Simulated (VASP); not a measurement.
# TiOs (Pm-3m) in VASP: a series of runs

The runs below take TiOs through relaxation of cell and atoms, with PBEsol.

Program: VASP 6.6.1. These are calculated values, not measurements. Logs are shortened: lines on timing, memory, paths and dates and some standing lists are left out, and cuts for length are marked.

## 1. The cell of the first run

It takes space group Pm-3m (No. 221, cubic). The conventional cell has a = 3.062 Å, b = 3.062 Å, c = 3.062 Å, α = 90.00°, β = 90.00°, γ = 90.00°. Ti (site symmetry m-3m) has 8 Os at 2.65 Å and 6 Ti at 3.06 Å within 3.5 Å. Within 3.5 Å of Os (site symmetry m-3m) lie 8 Ti at 2.65 Å and 6 Os at 3.06 Å.

## 2. Relaxation of cell and atoms, PBEsol, target pressure 2 GPa, at which the enthalpy is minimised

File INCAR:

```
PREC     = Accurate       # precision mode
ENCUT    = 600            # plane-wave cutoff, eV
EDIFF    = 1E-6           # SCF threshold, eV
ISMEAR   = -1             # smearing method
SIGMA    = 0.1            # smearing width, eV
LREAL    = False          # projectors in reciprocal space
LASPH    = True           # aspherical terms in the spheres
NELM     = 80             # most SCF steps
ALGO     = Normal         # electronic algorithm
ISIF     = 3              # what is computed and relaxed
LWAVE    = False          # write WAVECAR
LCHARG   = False          # write CHGCAR
GGA      = PS             # functional
IBRION   = 2              # ionic algorithm
NSW      = 100            # ionic steps
EDIFFG   = -0.002         # ionic threshold
PSTRESS  = 20.0
```

File KPOINTS:

```
regular mesh
0
Gamma
  16 16 16
```

File POSCAR:

```
TiOs
1.0
    3.0617337272      0.0000000000      0.0000000000
    0.0000000000      3.0617337272      0.0000000000
    0.0000000000      0.0000000000      3.0617337272
Ti Os
1 1
Direct
    0.5000000000      0.5000000000      0.5000000000
    0.0000000000      0.0000000000      0.0000000000
```

Potentials or basis: VASP PAW PBE potentials, release 64 (Ti_sv, Os).

On the command line:

```console
> cat potpaw_PBE.64/Ti_sv/POTCAR potpaw_PBE.64/Os/POTCAR > POTCAR
> mpirun -np 1 vasp_std > vasp.out
```

OUTCAR:

```text
PREC = Accurate
   ENCUT = 600
   EDIFF = 1E-6
   ISMEAR = -1
   LREAL = False
   LASPH = True
   NELM = 80
   ISIF = 3
   GGA = PS
   IBRION = 2
   NSW = 100
   EDIFFG = -0.002
   PSTRESS = 20.0

 ion  position               nearest neighbor table
   1  0.500  0.500  0.500-   2 2.65   2 2.65   2 2.65   2 2.65   2 2.65   2 2.65   2 2.65   2 2.65

   2  0.000  0.000  0.000-   1 2.65   1 2.65   1 2.65   1 2.65   1 2.65   1 2.65   1 2.65   1 2.65

  LATTYP: Found a simple cubic cell.
 ALAT       =     3.0617337272

  Lattice vectors:

 A1 = (   3.0617337272,   0.0000000000,   0.0000000000)
 A2 = (   0.0000000000,   3.0617337272,   0.0000000000)
 A3 = (   0.0000000000,   0.0000000000,   3.0617337272)

Analysis of symmetry for initial positions (statically):
=====================================================================
 Subroutine PRICEL returns:
 Original cell was already a primitive cell.

 Routine SETGRP: Setting up the symmetry group for a
 simple cubic supercell.

 Subroutine GETGRP returns: Found 48 space group operations
 (whereof 48 operations were pure point group operations)
 out of a pool of 48 trial point group operations.

The static configuration has the point symmetry O_h .

Analysis of symmetry for dynamics (positions and initial velocities):
=====================================================================
 Subroutine PRICEL returns:
 Original cell was already a primitive cell.

 Routine SETGRP: Setting up the symmetry group for a
 simple cubic supercell.

 Subroutine GETGRP returns: Found 48 space group operations
 (whereof 48 operations were pure point group operations)
 out of a pool of 48 trial point group operations.

The dynamic configuration has the point symmetry O_h .

 Subroutine INISYM returns: Found 48 space group operations
 (whereof 48 operations are pure point group operations),
 and found     1 'primitive' translations

----------------------------------------------------------------------------------------

                                     Primitive cell

  volume of cell :      28.7013

  direct lattice vectors                    reciprocal lattice vectors
     3.061733727  0.000000000  0.000000000     0.326612334  0.000000000  0.000000000
     0.000000000  3.061733727  0.000000000     0.000000000  0.326612334  0.000000000
     0.000000000  0.000000000  3.061733727     0.000000000  0.000000000  0.326612334

  length of vectors
     3.061733727  3.061733727  3.061733727     0.326612334  0.326612334  0.326612334

  position of ions in fractional coordinates (direct lattice)
     0.500000000  0.500000000  0.500000000
     0.000000000  0.000000000  0.000000000

  ion indices of the primitive-cell ions
   primitive index   ion index
                 1           1
                 2           2

----------------------------------------------------------------------------------------

 KPOINTS: regular mesh

Automatic generation of k-mesh.
 Grid dimensions read from file:
 generate k-points for:   16   16   16

 Generating k-lattice:

  Cartesian coordinates                     Fractional coordinates (reciprocal lattice)
     0.020413271  0.000000000  0.000000000     0.062500000  0.000000000  0.000000000
     0.000000000  0.020413271  0.000000000     0.000000000  0.062500000  0.000000000
     0.000000000  0.000000000  0.020413271     0.000000000  0.000000000  0.062500000

  Length of vectors
     0.020413271  0.020413271  0.020413271

  Shift w.r.t. Gamma in fractional coordinates (k-lattice)
     0.000000000  0.000000000  0.000000000

 Subroutine IBZKPT returns following result:
 ===========================================

 Found    165 irreducible k-points:

 Following reciprocal coordinates:
            Coordinates               Weight
  0.000000  0.000000  0.000000      1.000000
  0.062500  0.000000  0.000000      6.000000
  0.125000  0.000000  0.000000      6.000000
  0.187500  0.000000  0.000000      6.000000
  0.250000  0.000000  0.000000      6.000000
  0.312500  0.000000  0.000000      6.000000
[... 16 lines left out ...]
  0.437500  0.125000  0.000000     24.000000
  0.500000  0.125000  0.000000     12.000000
 [... further k-points ...]
   k-points           NKPTS =    165   k-points in BZ     NKDIM =    165   number of bands    NBANDS=     14
   number of dos      NEDOS =    301   number of ions     NIONS =      2
   total plane-waves  NPLWV =  13824
   dimension x,y,z NGX =    24 NGY =   24 NGZ =   24
   dimension x,y,z NGXF=    48 NGYF=   48 NGZF=   48
   ions per type =               1   1
   NGX,Y,Z   is equivalent  to a cutoff of  13.03, 13.03, 13.03 a.u.
   NGXF,Y,Z  is equivalent  to a cutoff of  26.06, 26.06, 26.06 a.u.
 SYSTEM =  unknown system
   PREC   = accura    normal or accurate (medium, high low for compatibility)
   ISTART =      0    job   : 0-new  1-cont  2-samecut
   ICHARG =      2    charge: 1-file 2-atom 10-const
   ISPIN  =      1    spin polarized calculation?
   LNONCOLLINEAR =      F non collinear calculations
   LSORBIT =      F    spin-orbit coupling
   LASPH  =      T    aspherical Exc in radial PAW
   ENCUT  =  600.0 eV  44.10 Ry    6.64 a.u.   6.12  6.12  6.12*2*pi/ulx,y,z
   NELM   =     80;   NELMIN=  2; NELMDL= -5     # of ELM steps
   EDIFF  = 0.1E-05   stopping-criterion for ELM
   LREAL  =      F    real-space projection
   EDIFFG = -.2E-02   stopping-criterion for IOM
   NSW    =    100    number of steps for IOM
   IBRION =      2    ionic relax: 0-MD 1-quasi-New 2-CG
   NFREE  =      1    steps in history (QN), initial steepest desc. (CG)
   ISIF   =      3    stress and relaxation
   ISYM   =      2    0-nonsym 1-usesym 2-fastsym
   POTIM  = 0.5000    time-step for ionic-motion
   TEBEG  =    0.0;   TEEND  =   0.0 temperature during run
   PSTRESS=   20.0 pullay stress
   NELECT =      20.0000    total number of electrons
   NUPDOWN=      -1.0000    fix difference up-down
   EMIN   =  10.00;   EMAX   =-10.00  energy-range for DOS
   EFERMI =   0.00;   METHOD = LEGACY
   ISMEAR =    -1;   SIGMA  =   0.10  broadening in eV -4-tet -1-fermi 0-gaus
   EFERMI_NEDOS =   21; number of points for ismear=-14 and -15
   IALGO  =     38    algorithm
   IMIX   =      4    mixing-type and parameters
     AMIX     =   0.40;   BMIX     =  1.00
     AMIX_MAG =   1.60;   BMIX_MAG =  1.00
  volume/ion in A,a.u.               =      14.35        96.84
  Fermi-wavevector in a.u.,A,eV,Ry     =   1.451390  2.742729 28.661114  2.106532
  Thomas-Fermi vector in A             =   2.568893
   LORBIT       =      0    0 simple, 1 ext, 2 COOP (PROOUT), +10 PAW based schemes
   GGA     = PS    functional components
   LHFCALC =     F    Hartree Fock is set to
   AEXX    =    0.0000 exact exchange contribution
   IVDW    =     0    specifies the selected vdW correction
   LEPSILON=     F    determine dielectric tensor
   LRPA    =     F    only Hartree local field effects (RPA)
 conjugate gradient relaxation of ions
 non-spin polarized calculation
  energy-cutoff  :      600.00
  volume of cell :       28.70
 maximum number of plane-waves:       976
   NGX = 13   NGY = 13   NGZ = 13

--------------------------------------- Ionic step        1  -------------------------------------------

 number of electron      20.0000007 magnetization

 Free energy of the ion-electron system (eV)
  ---------------------------------------------------
  ext. energy  EPLUGINS =         0.00000000
  ---------------------------------------------------
  free energy    TOTEN  =       -22.03052335 eV

  energy without entropy =      -22.01633260  energy(sigma->0) =      -22.02342797

------------------------ aborting loop because EDIFF is reached ----------------------------------------

  FORCE on cell =-STRESS in cart. coord.  units (eV):
  Direction    XX          YY          ZZ          XY          YZ          ZX
  --------------------------------------------------------------------------------------
  -------------------------------------------------------------------------------------
  Total        0.0082079      0.0082079      0.0082079     -0.0000000     -0.0000000      0.0000000
  in kB        0.4581846      0.4581846      0.4581846     -0.0000000     -0.0000000      0.0000000
  external PRESSURE =     -19.5418154 kB  Pullay stress =      20.0000000 kB
[... 61 lines left out ...]
  enthalpy is  TOTEN    =       -21.6652955107 eV   P V=        0.3492795546

--------------------------------------- Ionic step        3  -------------------------------------------

 number of electron      20.0000007 magnetization

 Free energy of the ion-electron system (eV)
  ---------------------------------------------------
  ext. energy  EPLUGINS =         0.00000000
  ---------------------------------------------------
  free energy    TOTEN  =       -22.02925994 eV

  energy without entropy =      -22.01506247  energy(sigma->0) =      -22.02216121

 E-fermi :   9.6025     XC(G=0): -13.3626

 val. band max:        9.5799346785   @ k =   0.4375   0.1250   0.0000
 cond. band min:       9.6086128509   @ k =   0.5000   0.4375   0.0625
 fundamental gap:      0.0286781723
 Fermi energy:         9.6024871461

 k-point     1 :       0.0000    0.0000    0.0000
  band No.  band energies     occupation
      1     -47.1232      2.00000
      2     -23.3633      2.00000
      3     -23.3633      2.00000
      4     -23.3633      2.00000
      5       0.9138      2.00000
      6       4.1164      2.00000
      7       4.1164      2.00000
      8       8.2211      2.00000
      9       8.2211      2.00000
     10       8.2211      2.00000
     11      11.4893      0.00000
     12      11.4893      0.00000
     13      13.4050      0.00000
     14      13.4050      0.00000
[... 375 lines left out ...]
 k-point    24 :       0.5000    0.1250    0.0000
  band No.  band energies     occupation
      1     -47.0903      2.00000
      2     -23.6279      2.00000
      3     -23.3898      2.00000
      4     -23.3537      2.00000
      5       4.1320      2.00000
      6       5.7610      2.00000
      7       5.9363      2.00000
      8       7.5823      2.00000
      9       7.8155      2.00000
     10       8.4099      1.99999
     11       9.5213      1.38511
     12      10.3340      0.00133
     13      11.4237      0.00000
     14      11.8262      0.00000

 [... further k-points ...]

------------------------ aborting loop because EDIFF is reached ----------------------------------------

  FORCE on cell =-STRESS in cart. coord.  units (eV):
  Direction    XX          YY          ZZ          XY          YZ          ZX
  --------------------------------------------------------------------------------------
  -------------------------------------------------------------------------------------
  Total        0.3554147      0.3554147      0.3554147      0.0000000      0.0000000      0.0000000
  in kB       19.9836744     19.9836744     19.9836744      0.0000000      0.0000000      0.0000000
  external PRESSURE =      -0.0163256 kB  Pullay stress =      20.0000000 kB
[... 17 lines left out ...]
  FREE ENERGIE OF THE ION-ELECTRON SYSTEM (eV)
  ---------------------------------------------------
  free  energy   TOTEN  =       -22.0292599443 eV

  energy  without entropy=      -22.0150624694  energy(sigma->0) =      -22.02216121

  enthalpy is  TOTEN    =       -21.6735549002 eV   P V=        0.3557050441

 reached required accuracy - stopping structural energy minimisation
```

Run time: 2 min. Hardware: 1 thread of Intel Xeon Platinum 8375C at 2.90GHz (Ice Lake), shared host; peak memory 0.22 GiB.

What came out:

- Free energy: -22.0293 eV
- Relaxed volume: 14.25 Å³/atom
- Relaxed cell: a = 3.054 Å, b = 3.054 Å, c = 3.054 Å, α = 90.00°, β = 90.00°, γ = 90.00°
- Space group after relaxing (to 0.1 Å): Pm-3m (No. 221)
- Energy change on relaxing (the run minimises the enthalpy): +0.6 meV/atom
- Ionic steps: 3
- Pressure after relaxing: 2.0 GPa
- Band gap on the k mesh: zero (bands 10 and 11 overlap by 1.51 eV)

The path:
| step | energy change (eV) | largest force (eV/Å) | pressure (GPa) | volume (Å³) |
| --- | --- | --- | --- | --- |
| 1 | 0.0000 | 0.0000 | 0.05 | 28.70 |
| 2 | 0.0159 | 0.0000 | 7.23 | 27.98 |
| 3 | 0.0013 | 0.0000 | 2.00 | 28.50 |

Final structure:
```
CELL_PARAMETERS angstrom
3.05438 0.00000 0.00000
0.00000 3.05438 0.00000
0.00000 0.00000 3.05438
ATOMIC_POSITIONS crystal
Ti 0.50000 0.50000 0.50000
Os 0.00000 0.00000 0.00000
```

Levels at points of the mesh, in eV from the Fermi level:
| k point | band 8 | band 9 | band 10 | band 11 | band 12 | band 13 |
| --- | --- | --- | --- | --- | --- | --- |
| (0.00, 0.00, 0.00) | -1.38 | -1.38 | -1.38 | 1.89 | 1.89 | 3.80 |
| (0.50, 0.00, 0.00) | -1.69 | -1.69 | -0.96 | -0.11 | 0.66 | 0.66 |
| (0.50, 0.50, 0.00) | -3.29 | 0.96 | 0.96 | 1.15 | 1.25 | 2.20 |
| (0.50, 0.50, 0.50) | -1.62 | -1.62 | -1.62 | 1.37 | 1.37 | 3.09 |

Caveat: the cell is relaxed towards a set pressure, so the run minimises the enthalpy, not the energy; the PAW data sets were made with another functional, which shifts forces and pressure a little; spin-orbit coupling is left out, which moves the levels of the heavy elements.

## 3. Relaxation of cell and atoms, PBEsol, target pressure 4 GPa, at which the enthalpy is minimised

File INCAR:

```
SYSTEM = TiOs
PREC = Accurate
ENCUT = 600
EDIFF = 1E-6
ISMEAR = -1
SIGMA = 0.1
LREAL = .False.
LASPH = .True.
NELM = 60
ALGO = Normal
ISIF = 3
LWAVE = .False.
LCHARG = .False.
GGA = PS
IBRION = 2
NSW = 100
EDIFFG = -0.002
PSTRESS = 40.0
```

File KPOINTS:

```
Automatic mesh
0
Gamma
  16 16 16
  0 0 0
```

POSCAR is that of step 2.

Potentials or basis: VASP PAW PBE potentials, release 64 (Ti_sv, Os).

On the command line:

```console
> cat potpaw_PBE.64/Ti_sv/POTCAR potpaw_PBE.64/Os/POTCAR > POTCAR
> mpirun -np 1 vasp_std > vasp.out
```

OUTCAR:

```text
SYSTEM = TiOs
   PREC = Accurate
   ENCUT = 600
   EDIFF = 1E-6
   ISMEAR = -1
   LREAL = .False.
   LASPH = .True.
   NELM = 60
   ISIF = 3
   GGA = PS
   IBRION = 2
   NSW = 100
   EDIFFG = -0.002
   PSTRESS = 40.0

 ion  position               nearest neighbor table
   1  0.500  0.500  0.500-   2 2.65   2 2.65   2 2.65   2 2.65   2 2.65   2 2.65   2 2.65   2 2.65

   2  0.000  0.000  0.000-   1 2.65   1 2.65   1 2.65   1 2.65   1 2.65   1 2.65   1 2.65   1 2.65

  LATTYP: Found a simple cubic cell.
 ALAT       =     3.0617337272

  Lattice vectors:

 A1 = (   3.0617337272,   0.0000000000,   0.0000000000)
 A2 = (   0.0000000000,   3.0617337272,   0.0000000000)
 A3 = (   0.0000000000,   0.0000000000,   3.0617337272)

Analysis of symmetry for initial positions (statically):
=====================================================================
 Subroutine PRICEL returns:
[... 225 lines left out ...]
      6       4.3668      2.00000
      7       4.3668      2.00000
      8       8.7456      2.00000
      9       8.7456      2.00000
     10       8.7456      2.00000
     11      12.1877      0.00000
     12      12.1878      0.00000
     13      14.2489      0.00000
     14      14.2489      0.00000
[... 466 lines left out ...]
--------------------------------------- Ionic step        4  -------------------------------------------

 number of electron      20.0000006 magnetization

 Free energy of the ion-electron system (eV)
  ---------------------------------------------------
  ext. energy  EPLUGINS =         0.00000000
  ---------------------------------------------------
  free energy    TOTEN  =       -22.02546104 eV

  energy without entropy =      -22.01126063  energy(sigma->0) =      -22.01836083

 E-fermi :   9.6995     XC(G=0): -13.4022

 val. band max:        9.6690365114   @ k =   0.4375   0.1250   0.0000
 cond. band min:       9.7098872669   @ k =   0.5000   0.1250   0.0625
 fundamental gap:      0.0408507555
 Fermi energy:         9.6995183704

 k-point     1 :       0.0000    0.0000    0.0000
  band No.  band energies     occupation
      1     -47.0116      2.00000
      2     -23.2513      2.00000
      3     -23.2513      2.00000
      4     -23.2513      2.00000
      5       0.9732      2.00000
      6       4.1568      2.00000
      7       4.1568      2.00000
      8       8.3048      2.00000
      9       8.3048      2.00000
     10       8.3048      2.00000
     11      11.6006      0.00000
     12      11.6006      0.00000
     13      13.5391      0.00000
     14      13.5391      0.00000
[... 424 lines left out ...]
  energy  without entropy=      -22.0112606277  energy(sigma->0) =      -22.01836083

  enthalpy is  TOTEN    =       -21.3191427895 eV   P V=        0.7063182478

 reached required accuracy - stopping structural energy minimisation
```

OSZICAR:

```text
N       E                     dE             d eps       ncg     rms          rms(c)
DAV:   1     0.189659342395E+03    0.18966E+03   -0.11719E+04  4652   0.183E+03
[... 39 lines left out ...]
   3 F= -.21319141E+02 E0= -.21312041E+02  d E =-.517660E-02
       N       E                     dE             d eps       ncg     rms          rms(c)
DAV:   1    -0.220254757073E+02    0.18412E-03   -0.38078E-04  4770   0.276E-01    0.380E-02
DAV:   2    -0.220254648111E+02    0.10896E-04   -0.90358E-05  6312   0.120E-01    0.167E-02
DAV:   3    -0.220254617916E+02    0.30195E-05   -0.47763E-05  6996   0.525E-02    0.993E-03
DAV:   4    -0.220254606672E+02    0.11244E-05   -0.10736E-05  6310   0.332E-02    0.304E-03
DAV:   5    -0.220254610373E+02   -0.37019E-06   -0.57369E-07  2460   0.800E-03
   4 F= -.21319143E+02 E0= -.21312043E+02  d E =-.517796E-02
```

CONTCAR:

```text
TiOs
   1.00000000000000
     3.0470787082561390   -0.0000000000000000    0.0000000000000000
    -0.0000000000000000    3.0470787082561390    0.0000000000000000
     0.0000000000000000   -0.0000000000000000    3.0470787082561390
  Ti              Os
     1     1
Direct
     0.5000000000000000    0.5000000000000000    0.5000000000000000
     0.0000000000000000    0.0000000000000000    0.0000000000000000

  0.00000000E+00  0.00000000E+00  0.00000000E+00
  0.00000000E+00  0.00000000E+00  0.00000000E+00
```

Wall time 2.4 min (1 thread of Intel Xeon Platinum 8375C at 2.90GHz (Ice Lake), shared host); peak memory 0.22 GiB.

Results:

| Property | Result |
| --- | --- |
| Free energy | -22.0255 eV |
| Relaxed volume | 14.15 Å³/atom |
| Relaxed cell | a = 3.047 Å, b = 3.047 Å, c = 3.047 Å, α = 90.00°, β = 90.00°, γ = 90.00° |
| Space group after relaxing (to 0.1 Å) | Pm-3m (No. 221) |
| Energy change on relaxing (the run minimises the enthalpy) | +2.5 meV/atom |
| Ionic steps | 4 |
| Pressure after relaxing | 4.0 GPa |
| Band gap on the k mesh | zero (bands 10 and 11 overlap by 1.53 eV) |

Step by step:
| step | energy change (eV) | largest force (eV/Å) | pressure (GPa) | volume (Å³) |
| --- | --- | --- | --- | --- |
| 1 | 0.0000 | 0.0000 | 0.05 | 28.70 |
| 2 | 0.0672 | 0.0000 | 15.56 | 27.26 |
| 3 | 0.0049 | 0.0000 | 3.93 | 28.30 |
| 4 | 0.0051 | 0.0000 | 3.98 | 28.29 |

Final structure:
```
CELL_PARAMETERS angstrom
3.04708 0.00000 0.00000
0.00000 3.04708 0.00000
0.00000 0.00000 3.04708
ATOMIC_POSITIONS crystal
Ti 0.50000 0.50000 0.50000
Os 0.00000 0.00000 0.00000
```

Levels at points of the mesh, in eV from the Fermi level:
```
           k point  band 8  band 9  band 10  band 11  band 12  band 13
(0.00, 0.00, 0.00)   -1.39   -1.39    -1.39     1.90     1.90     3.84
(0.50, 0.00, 0.00)   -1.70   -1.70    -0.98    -0.11     0.66     0.66
(0.50, 0.50, 0.00)   -3.32    0.98     0.98     1.16     1.27     2.22
(0.50, 0.50, 0.50)   -1.63   -1.63    -1.63     1.39     1.39     3.12
```

Caveat: the cell is relaxed towards a set pressure, so the run minimises the enthalpy, not the energy; the PAW data sets were made with another functional, which shifts forces and pressure a little; spin-orbit coupling is left out, which moves the levels of the heavy elements.

The gap in the log of VASP goes by the Fermi energy; the results here count the filled bands.